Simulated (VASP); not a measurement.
# CaF2 (Fluorite) with PBE + D3(BJ): from relaxation to properties, part 7 of 8

How well does PBE + D3(BJ) reproduce what experiment finds for CaF2 (Fluorite)? The cell is relaxed first, and properties follow on it. The start is a cell from a database of measured crystal structures.

VASP 6.6.1, plane waves and PAW; the level of theory is named at each step.

So far, least gap on mesh and path (eV): step 4 (band structure (PBE + D3(BJ)), PBE with D3(BJ)) 7.24; step 10 (band structure (HSE06)) 9.32.

## 11. Band structure (TB-mBJ)

This step: TB-mBJ; plane waves and PAW (Ca_sv, F) (VASP 6.6.1).

The mesh alone shows little of the dispersion and can miss band extrema, so KPOINTS_OPT adds a path through the symmetry points after the self-consistent cycle. TB-mBJ is a local potential fitted to gaps: it costs far less than a hybrid but gives no energy.

INCAR reads:

```
SYSTEM = CaF2
PREC = Accurate
ENCUT = 520
EDIFF = 1E-06
NELM = 150
ISMEAR = 0
SIGMA = 0.05
LREAL = .FALSE.
ALGO = Normal
METAGGA = MBJ
LASPH = .TRUE.
NBANDS = 25
LORBIT = 11
LWAVE = .FALSE.
LCHARG = .FALSE.
KPAR = 2
```

POSCAR reads:

```
CaF2
1.0
    0.0000000000      2.7369642867      2.7369642867
    2.7369642867      0.0000000000      2.7369642867
    2.7369642867      2.7369642867      0.0000000000
Ca F
1 2
Direct
    0.0000000000      0.0000000000      0.0000000000
    0.2500000000      0.2500000000      0.2500000000
    0.7500000000      0.7500000000      0.7500000000
```

KPOINTS reads:

```
Automatic mesh
0
Gamma
8 8 8
0 0 0
```

KPOINTS_OPT reads:

```
Line mode
16
Line-mode
Reciprocal
  0.00000000   0.00000000   0.00000000 GAMMA
  0.50000000   0.00000000   0.50000000 X

  0.50000000   0.00000000   0.50000000 X
  0.50000000   0.25000000   0.75000000 W

  0.50000000   0.25000000   0.75000000 W
  0.37500000   0.37500000   0.75000000 K

  0.37500000   0.37500000   0.75000000 K
  0.00000000   0.00000000   0.00000000 GAMMA

  0.00000000   0.00000000   0.00000000 GAMMA
  0.50000000   0.50000000   0.50000000 L

  0.50000000   0.50000000   0.50000000 L
  0.62500000   0.25000000   0.62500000 U

  0.62500000   0.25000000   0.62500000 U
  0.50000000   0.25000000   0.75000000 W

  0.50000000   0.25000000   0.75000000 W
  0.50000000   0.50000000   0.50000000 L

  0.50000000   0.50000000   0.50000000 L
  0.37500000   0.37500000   0.75000000 K

  0.62500000   0.25000000   0.62500000 U
  0.50000000   0.00000000   0.50000000 X
```

The projector-augmented-wave data sets are Ca_sv and F (PBE family, release 64).

On the command line:

```sh
$ mpirun -np 2 vasp_std
```

Output:

```text
[banner, memory and clock lines left out]
running    2 mpi-ranks, on    1 nodes
 distrk:  each k-point on    1 cores,    2 groups
 distr:  one band on    1 cores,    1 groups

 POSCAR found type information on POSCAR CaF
 POSCAR found :  2 types and       3 ions
|                                                                             |
|               ----> ADVICE to this user running VASP <----                  |
|                                                                             |
|     You enforced a specific xc type in the INCAR file but a different       |
|     [... a line on the potential file left out ...]
|     I HOPE YOU KNOW WHAT YOU ARE DOING!                                     |
|                                                                             |

 LDA part: xc-table for (None), standard interpolation
 POSCAR, INCAR and KPOINTS ok, starting setup
 FFT: planning ... GRIDC
 FFT: planning ... GRID_SOFT
 FFT: planning ... GRID
 WAVECAR not read
 entering main loop
       N       E                     dE             d eps       ncg     rms          rms(c)
DAV:   1     0.278216457859E+03    0.27822E+03   -0.12574E+04  1450   0.964E+02
DAV:   2     0.744886239636E+02   -0.20373E+03   -0.19547E+03  1721   0.281E+02
DAV:   3     0.650551748978E+02   -0.94334E+01   -0.93402E+01  1873   0.603E+01
DAV:   4     0.648321479902E+02   -0.22303E+00   -0.22288E+00  1622   0.858E+00
DAV:   5     0.648287615338E+02   -0.33865E-02   -0.33862E-02  1791   0.100E+00    0.555E+00
DAV:   6     0.628465483220E+02   -0.19822E+01   -0.11240E+01  1648   0.280E+01    0.412E+00
DAV:   7     0.641461030818E+02    0.12996E+01   -0.27505E-01  1594   0.386E+00    0.188E+00
DAV:   8     0.651348653947E+02    0.98876E+00   -0.48980E-01  1550   0.443E+00    0.905E-01
DAV:   9     0.652091043629E+02    0.74239E-01   -0.21244E-01  1753   0.334E+00    0.818E-01
DAV:  10     0.658779718077E+02    0.66887E+00   -0.60817E-02  1538   0.160E+00    0.383E-01
DAV:  11     0.668035608920E+02    0.92559E+00   -0.14712E-01  1503   0.252E+00    0.311E-01
DAV:  12     0.669097954350E+02    0.10623E+00   -0.74535E-02  1721   0.227E+00    0.642E-01
DAV:  13     0.668974895987E+02   -0.12306E-01   -0.14586E-02  1512   0.854E-01    0.661E-01
DAV:  14     0.668544964114E+02   -0.42993E-01   -0.11973E-03  1745   0.262E-01    0.630E-01
DAV:  15     0.668305123904E+02   -0.23984E-01   -0.46083E-03  1511   0.439E-01    0.428E-01
DAV:  16     0.670168725241E+02    0.18636E+00   -0.73671E-03  1486   0.472E-01    0.280E-01
DAV:  17     0.670970995776E+02    0.80227E-01   -0.42604E-03  1633   0.521E-01    0.363E-01
DAV:  18     0.671479262773E+02    0.50827E-01   -0.73973E-04  1649   0.252E-01    0.334E-01
DAV:  19     0.671692091509E+02    0.21283E-01   -0.10973E-04  1576   0.731E-02    0.317E-01
DAV:  20     0.671652002036E+02   -0.40089E-02   -0.15275E-04  1511   0.796E-02    0.297E-01
DAV:  21     0.671438122038E+02   -0.21388E-01   -0.75943E-04  1495   0.154E-01    0.268E-01
DAV:  22     0.671198141272E+02   -0.23998E-01   -0.10277E-03  1521   0.210E-01    0.183E-01
DAV:  23     0.671396212766E+02    0.19807E-01   -0.60838E-04  1748   0.193E-01    0.994E-02
DAV:  24     0.671604725874E+02    0.20851E-01   -0.28644E-04  1470   0.106E-01    0.841E-02
DAV:  25     0.672013092049E+02    0.40837E-01   -0.31012E-04  1748   0.131E-01    0.514E-02
DAV:  26     0.672370351953E+02    0.35726E-01   -0.16641E-04  1520   0.100E-01    0.370E-02
DAV:  27     0.672652336562E+02    0.28198E-01   -0.11811E-04  1795   0.882E-02    0.239E-02
DAV:  28     0.672902420364E+02    0.25008E-01   -0.69597E-05  1502   0.633E-02    0.129E-02
DAV:  29     0.673063235493E+02    0.16082E-01   -0.43376E-05  1666   0.532E-02    0.117E-02
DAV:  30     0.673256000718E+02    0.19277E-01   -0.45759E-05  1594   0.524E-02    0.276E-03
[...]
DAV:  39     0.673234887607E+02   -0.15088E-03   -0.10071E-08   748   0.711E-04    0.169E-04
DAV:  40     0.673235274416E+02    0.38681E-04   -0.14177E-09   749   0.293E-04    0.555E-05
DAV:  41     0.673235789003E+02    0.51459E-04   -0.15589E-09   749   0.228E-04    0.444E-05
DAV:  42     0.673236101540E+02    0.31254E-04   -0.54039E-10   749   0.186E-04    0.262E-05
DAV:  43     0.673236571428E+02    0.46989E-04   -0.81682E-10   749   0.245E-04    0.591E-06
DAV:  44     0.673236657444E+02    0.86016E-05   -0.36474E-10   749   0.157E-04    0.231E-05
DAV:  45     0.673236695358E+02    0.37914E-05   -0.70302E-11   749   0.634E-05    0.965E-06
DAV:  46     0.673236707051E+02    0.11693E-05   -0.12108E-11   749   0.297E-05    0.225E-06
DAV:  47     0.673236684563E+02   -0.22488E-05   -0.11701E-11   749   0.117E-05    0.381E-06
DAV:  48     0.673236707240E+02    0.22677E-05    0.18026E-13   747   0.759E-06    0.160E-06
DAV:  49     0.673236693089E+02   -0.14151E-05    0.13054E-12   746   0.515E-06    0.205E-06
DAV:  50     0.673236690892E+02   -0.21975E-06    0.22114E-12   746   0.370E-06
   1 F= 0.67323669E+02 E0= 0.67323669E+02  d E =-.440336E-21
 Start KPOINTS_OPT (optional k-point list driver)
k-point batch [1-29\160]
       N       E                     dE             ncg
DAV:   1    -0.109504642340E+04   -0.20808E+05     1450
DAV:   2    -0.741183989970E+04   -0.63168E+04     1682
DAV:   3    -0.767373661059E+04   -0.26190E+03     1802
DAV:   4    -0.768157650630E+04   -0.78399E+01     1713
DAV:   5    -0.768168369852E+04   -0.10719E+00     1684
DAV:   6    -0.768168647343E+04   -0.27749E-02     1696
DAV:   7    -0.768168656168E+04   -0.88255E-04     1632
DAV:   8    -0.768168656478E+04   -0.30950E-05     1362
DAV:   9    -0.768168656490E+04   -0.12921E-06      976
[...]
k-point batch [146-160\160]
       N       E                     dE             ncg
DAV:   1     0.119090310018E+05   -0.14479E+05      750
DAV:   2     0.868749662353E+04   -0.32215E+04      900
DAV:   3     0.855622861529E+04   -0.13127E+03      938
DAV:   4     0.855307955275E+04   -0.31491E+01      803
DAV:   5     0.855301938059E+04   -0.60172E-01      863
DAV:   6     0.855301782585E+04   -0.15547E-02      822
DAV:   7     0.855301777804E+04   -0.47805E-04      850
DAV:   8     0.855301777643E+04   -0.16094E-05      668
DAV:   9     0.855301777637E+04   -0.65096E-07      418
```

Wall time 61 s (2 MPI ranks of Intel Xeon 6975P-C (Granite Rapids), shared host); peak memory 0.38 GiB; 2 min of CPU time.

OUTCAR, selected parts (step 11):

```text
   NELECT =      24.0000    total number of electrons

 E-fermi :   0.8584

 k-point     1 :       0.0000    0.0000    0.0000
  band No.  band energies     occupation
    ...
      8      -1.1651      2.00000
      9      -1.1644      2.00000
     10       0.3535      2.00000
     11       0.3535      2.00000
     12       0.3540      2.00000
     13      11.0533      0.00000
     14      11.0533      0.00000
     15      11.7856      0.00000
     16      12.1941      0.00000
     17      12.1941      0.00000
    ...

  Total     -100.3383036   -100.3383036   -100.3383036      0.0000000      0.0000000     -0.0000000
  in kB    -3920.4863801  -3920.4863801  -3920.4863801      0.0000000      0.0000000     -0.0000000
  external PRESSURE =   -3920.4863801 kB  Pullay stress =       0.0000000 kB

 POSITION                                       TOTAL-FORCE (eV/Angst)
 -----------------------------------------------------------------------------------
      0.00000      0.00000      0.00000         0.000000     -0.000000     -0.000000
      1.36848      1.36848      1.36848         0.000000      0.000000      0.000000
      4.10545      4.10545      4.10545        -0.000000     -0.000000     -0.000000
 -----------------------------------------------------------------------------------
    total drift:                                0.000000     -0.000000      0.000000

  FREE ENERGIE OF THE ION-ELECTRON SYSTEM (eV)
  ---------------------------------------------------
  free  energy   TOTEN  =        67.3236690892 eV

  energy  without entropy=       67.3236690892  energy(sigma->0) =       67.32366909

[... 8 parts as in an earlier step ...]

[... 9 further parts left out ...]
```

This functional is a potential without an energy, so its energies, forces and stress mean nothing and are not read.

This step gave:

```
SCF cycles                        : 50
bands                             : 25
irreducible k-points              : 29
Fermi energy                      : 0.8584 eV
least gap on mesh and path        : 10.22 eV
least direct gap on mesh and path : 10.22 eV
valence top at k                  : 0.5, 0.5, 0
conduction bottom at k            : 0.5, 0.5, 0
least direct gap at k             : 0.5, 0.5, 0
```

Electronic bands along the path, in eV, zero at the valence-band top; v1 is the highest filled band, c1 the lowest empty one:

```
          point     v4     v3     v2     v1     c1     c2     c3     c4
              Γ  -1.70  -0.19  -0.19  -0.19  10.51  10.51  11.25  11.65
0.53 of the way  -1.25  -0.82  -0.20  -0.20  10.42  10.83  11.02  11.45
              X  -1.32  -0.29  -0.29   0.00  10.22  10.37  11.11  11.30
0.53 of the way  -1.16  -0.47  -0.26  -0.03  10.32  10.47  11.03  11.08
              W  -0.83  -0.83  -0.23  -0.07  10.42  10.73  10.73  10.95
0.47 of the way  -1.02  -0.65  -0.26  -0.08  10.39  10.62  10.90  10.96
              K  -1.19  -0.51  -0.35  -0.08  10.34  10.59  10.98  11.00
0.53 of the way  -1.13  -0.79  -0.56  -0.18  10.62  10.64  11.16  11.24
              Γ  -1.70  -0.19  -0.19  -0.19  10.51  10.51  11.25  11.65
0.53 of the way  -1.29  -0.61  -0.41  -0.41  10.63  10.63  11.01  11.53
              L  -0.97  -0.90  -0.67  -0.67  10.60  10.71  10.71  11.43
0.47 of the way  -1.14  -0.66  -0.57  -0.37  10.56  10.66  10.80  11.17
              U  -1.19  -0.51  -0.35  -0.08  10.34  10.59  10.98  11.00
0.53 of the way  -1.02  -0.65  -0.26  -0.08  10.39  10.62  10.90  10.96
              W  -0.83  -0.83  -0.23  -0.07  10.42  10.73  10.73  10.95
0.47 of the way  -0.98  -0.77  -0.34  -0.32  10.51  10.67  10.85  11.04
              L  -0.97  -0.90  -0.67  -0.67  10.60  10.71  10.71  11.43
0.47 of the way  -1.14  -0.66  -0.57  -0.37  10.56  10.66  10.80  11.17
              K  -1.19  -0.51  -0.35  -0.08  10.34  10.59  10.98  11.00
      jump to U  -1.19  -0.51  -0.35  -0.08  10.34  10.59  10.98  11.00
0.47 of the way  -1.28  -0.36  -0.30  -0.02  10.26  10.43  11.07  11.19
              X  -1.32  -0.29  -0.29   0.00  10.22  10.37  11.11  11.30
```

Of the projections kept (Ca, F), the largest for each band there; the rest of the weight can lie on other orbitals:

```
point      v4      v3      v2      v1       c1       c2       c3       c4
    Γ  F 0.94  F 0.99  F 0.99  F 0.99  Ca 1.00  Ca 1.00  Ca 0.65  Ca 0.90
    X  F 0.97  F 0.97  F 0.97  F 1.00  Ca 0.93  Ca 0.97  Ca 1.00  Ca 0.96
    W  F 0.97  F 0.97  F 0.97  F 1.00  Ca 0.94  Ca 0.97  Ca 0.97  Ca 0.99
    K  F 0.97  F 0.97  F 0.98  F 0.99  Ca 0.96  Ca 0.95  Ca 0.99  Ca 0.97
    Γ  F 0.94  F 0.99  F 0.99  F 0.99  Ca 1.00  Ca 1.00  Ca 0.65  Ca 0.90
    L  F 0.98  F 0.98  F 0.98  F 0.98  Ca 0.97  Ca 0.99  Ca 0.99  Ca 0.92
```

The gap moves by +2.98 eV against PBE with D3(BJ).

## 12. Bands along the symmetry lines (PBE + D3(BJ)), changed input

This step: PBE with D3(BJ); plane waves and PAW (Ca_sv, F) (VASP 6.6.1).

Levels along the symmetry lines show where the bands peak and cross; KPOINTS_OPT computes them in the converged potential. Some settings are moved from the usual, to see what they do.

INCAR reads:

```
SYSTEM = CaF2
PREC = Accurate
ENCUT = 520
EDIFF = 1E-06
NELM = 100
ISMEAR = -4
SIGMA = 0.2
LREAL = .FALSE.
ALGO = Normal
GGA = PE
IVDW = 12
NBANDS = 24
LORBIT = 11
LWAVE = .FALSE.
LCHARG = .FALSE.
KPAR = 2
```

POSCAR is that of step 11.

KPOINTS is that of step 11.

KPOINTS_OPT is that of step 11.

On the command line:

```sh
$ mpirun -np 2 vasp_std
```

Output:

```text
[... set-up lines as in an earlier step ...]
 entering main loop
       N       E                     dE             d eps       ncg     rms          rms(c)
DAV:   1     0.203649773546E+03    0.20365E+03   -0.13100E+04  1392   0.102E+03
DAV:   2    -0.868323508768E+01   -0.21233E+03   -0.20419E+03  1640   0.295E+02
DAV:   3    -0.183996429733E+02   -0.97164E+01   -0.96688E+01  1680   0.650E+01
DAV:   4    -0.186349919248E+02   -0.23535E+00   -0.23518E+00  1720   0.868E+00
DAV:   5    -0.186384172410E+02   -0.34253E-02   -0.34253E-02  1696   0.980E-01    0.801E+00
DAV:   6    -0.173112779238E+02    0.13271E+01   -0.38905E+00  1544   0.127E+01    0.296E+00
DAV:   7    -0.173107662477E+02    0.51168E-03   -0.10767E-01  1576   0.265E+00    0.174E+00
DAV:   8    -0.173308120006E+02   -0.20046E-01   -0.41956E-02  1640   0.180E+00    0.273E-01
DAV:   9    -0.173317620185E+02   -0.95002E-03   -0.40373E-03  1648   0.454E-01    0.110E-01
DAV:  10    -0.173331115411E+02   -0.13495E-02   -0.13886E-03  1464   0.239E-01    0.283E-02
DAV:  11    -0.173331131569E+02   -0.16158E-05   -0.10048E-04  1704   0.724E-02    0.113E-02
DAV:  12    -0.173331151006E+02   -0.19437E-05   -0.10577E-05  1576   0.299E-02    0.247E-03
DAV:  13    -0.173331151824E+02   -0.81765E-07   -0.16534E-06  1520   0.102E-02
   1 F= -.17799656E+02 E0= -.17799656E+02  d E =0.000000E+00
 -----------------------------------------------------------------------------
|                                                                             |
|           W    W    AA    RRRRR   N    N  II  N    N   GGGG   !!!           |
|           W    W   A  A   R    R  NN   N  II  NN   N  G    G  !!!           |
|           W    W  A    A  R    R  N N  N  II  N N  N  G       !!!           |
|           W WW W  AAAAAA  RRRRR   N  N N  II  N  N N  G  GGG   !            |
|           WW  WW  A    A  R   R   N   NN  II  N   NN  G    G                |
|           W    W  A    A  R    R  N    N  II  N    N   GGGG   !!!           |
|                                                                             |
|     Changing the smearing to ISMEAR=1 (the default) for those parts of      |
|     this job that use k-points specified in line-mode.                      |
|                                                                             |
 -----------------------------------------------------------------------------

 Start KPOINTS_OPT (optional k-point list driver)
k-point batch [1-29\160]
       N       E                     dE             ncg
DAV:   1    -0.220844536218E+04   -0.21429E+05     1392
DAV:   2    -0.815423509247E+04   -0.59458E+04     1696
DAV:   3    -0.841055662949E+04   -0.25632E+03     1720
DAV:   4    -0.841566449870E+04   -0.51079E+01     1584
DAV:   5    -0.841573613921E+04   -0.71641E-01     1688
DAV:   6    -0.841573780886E+04   -0.16697E-02     1568
DAV:   7    -0.841573785030E+04   -0.41436E-04     1616
DAV:   8    -0.841573785136E+04   -0.10603E-05     1064
DAV:   9    -0.841573785145E+04   -0.90646E-07      904
[...]
k-point batch [146-160\160]
       N       E                     dE             ncg
DAV:   1     0.108757782289E+05   -0.14928E+05      720
DAV:   2     0.788587174936E+04   -0.29899E+04      872
DAV:   3     0.776070226674E+04   -0.12517E+03      872
DAV:   4     0.775804985460E+04   -0.26524E+01      760
DAV:   5     0.775799552581E+04   -0.54329E-01      816
DAV:   6     0.775799413154E+04   -0.13943E-02      792
DAV:   7     0.775799409270E+04   -0.38840E-04      808
DAV:   8     0.775799409164E+04   -0.10555E-05      584
DAV:   9     0.775799409158E+04   -0.58804E-07      360
```

Elapsed: 26 s, on 2 MPI ranks; peak memory 0.38 GiB; 50 s of CPU time.

[end of part 7 of 8]

[Lines on the potential files, build, host, timing and source positions are cut from VASP's logs without a mark.]

[Logs are printed without paths, hosts, clocks, repeated set-up lines and the standing remarks that a program may print on its own settings, such as how far it seeks lower states.]

[Hosts, paths, dates, database ids (printed as entryN), source tags and the programs' standing remarks are cut or masked in the printed files.]

[A measured line is paired with the nearest computed mode of its activity, which favours agreement.]

[In band tables of VASP the shares of atoms and orbitals are scaled to a sum of 1 inside the atoms' spheres.]
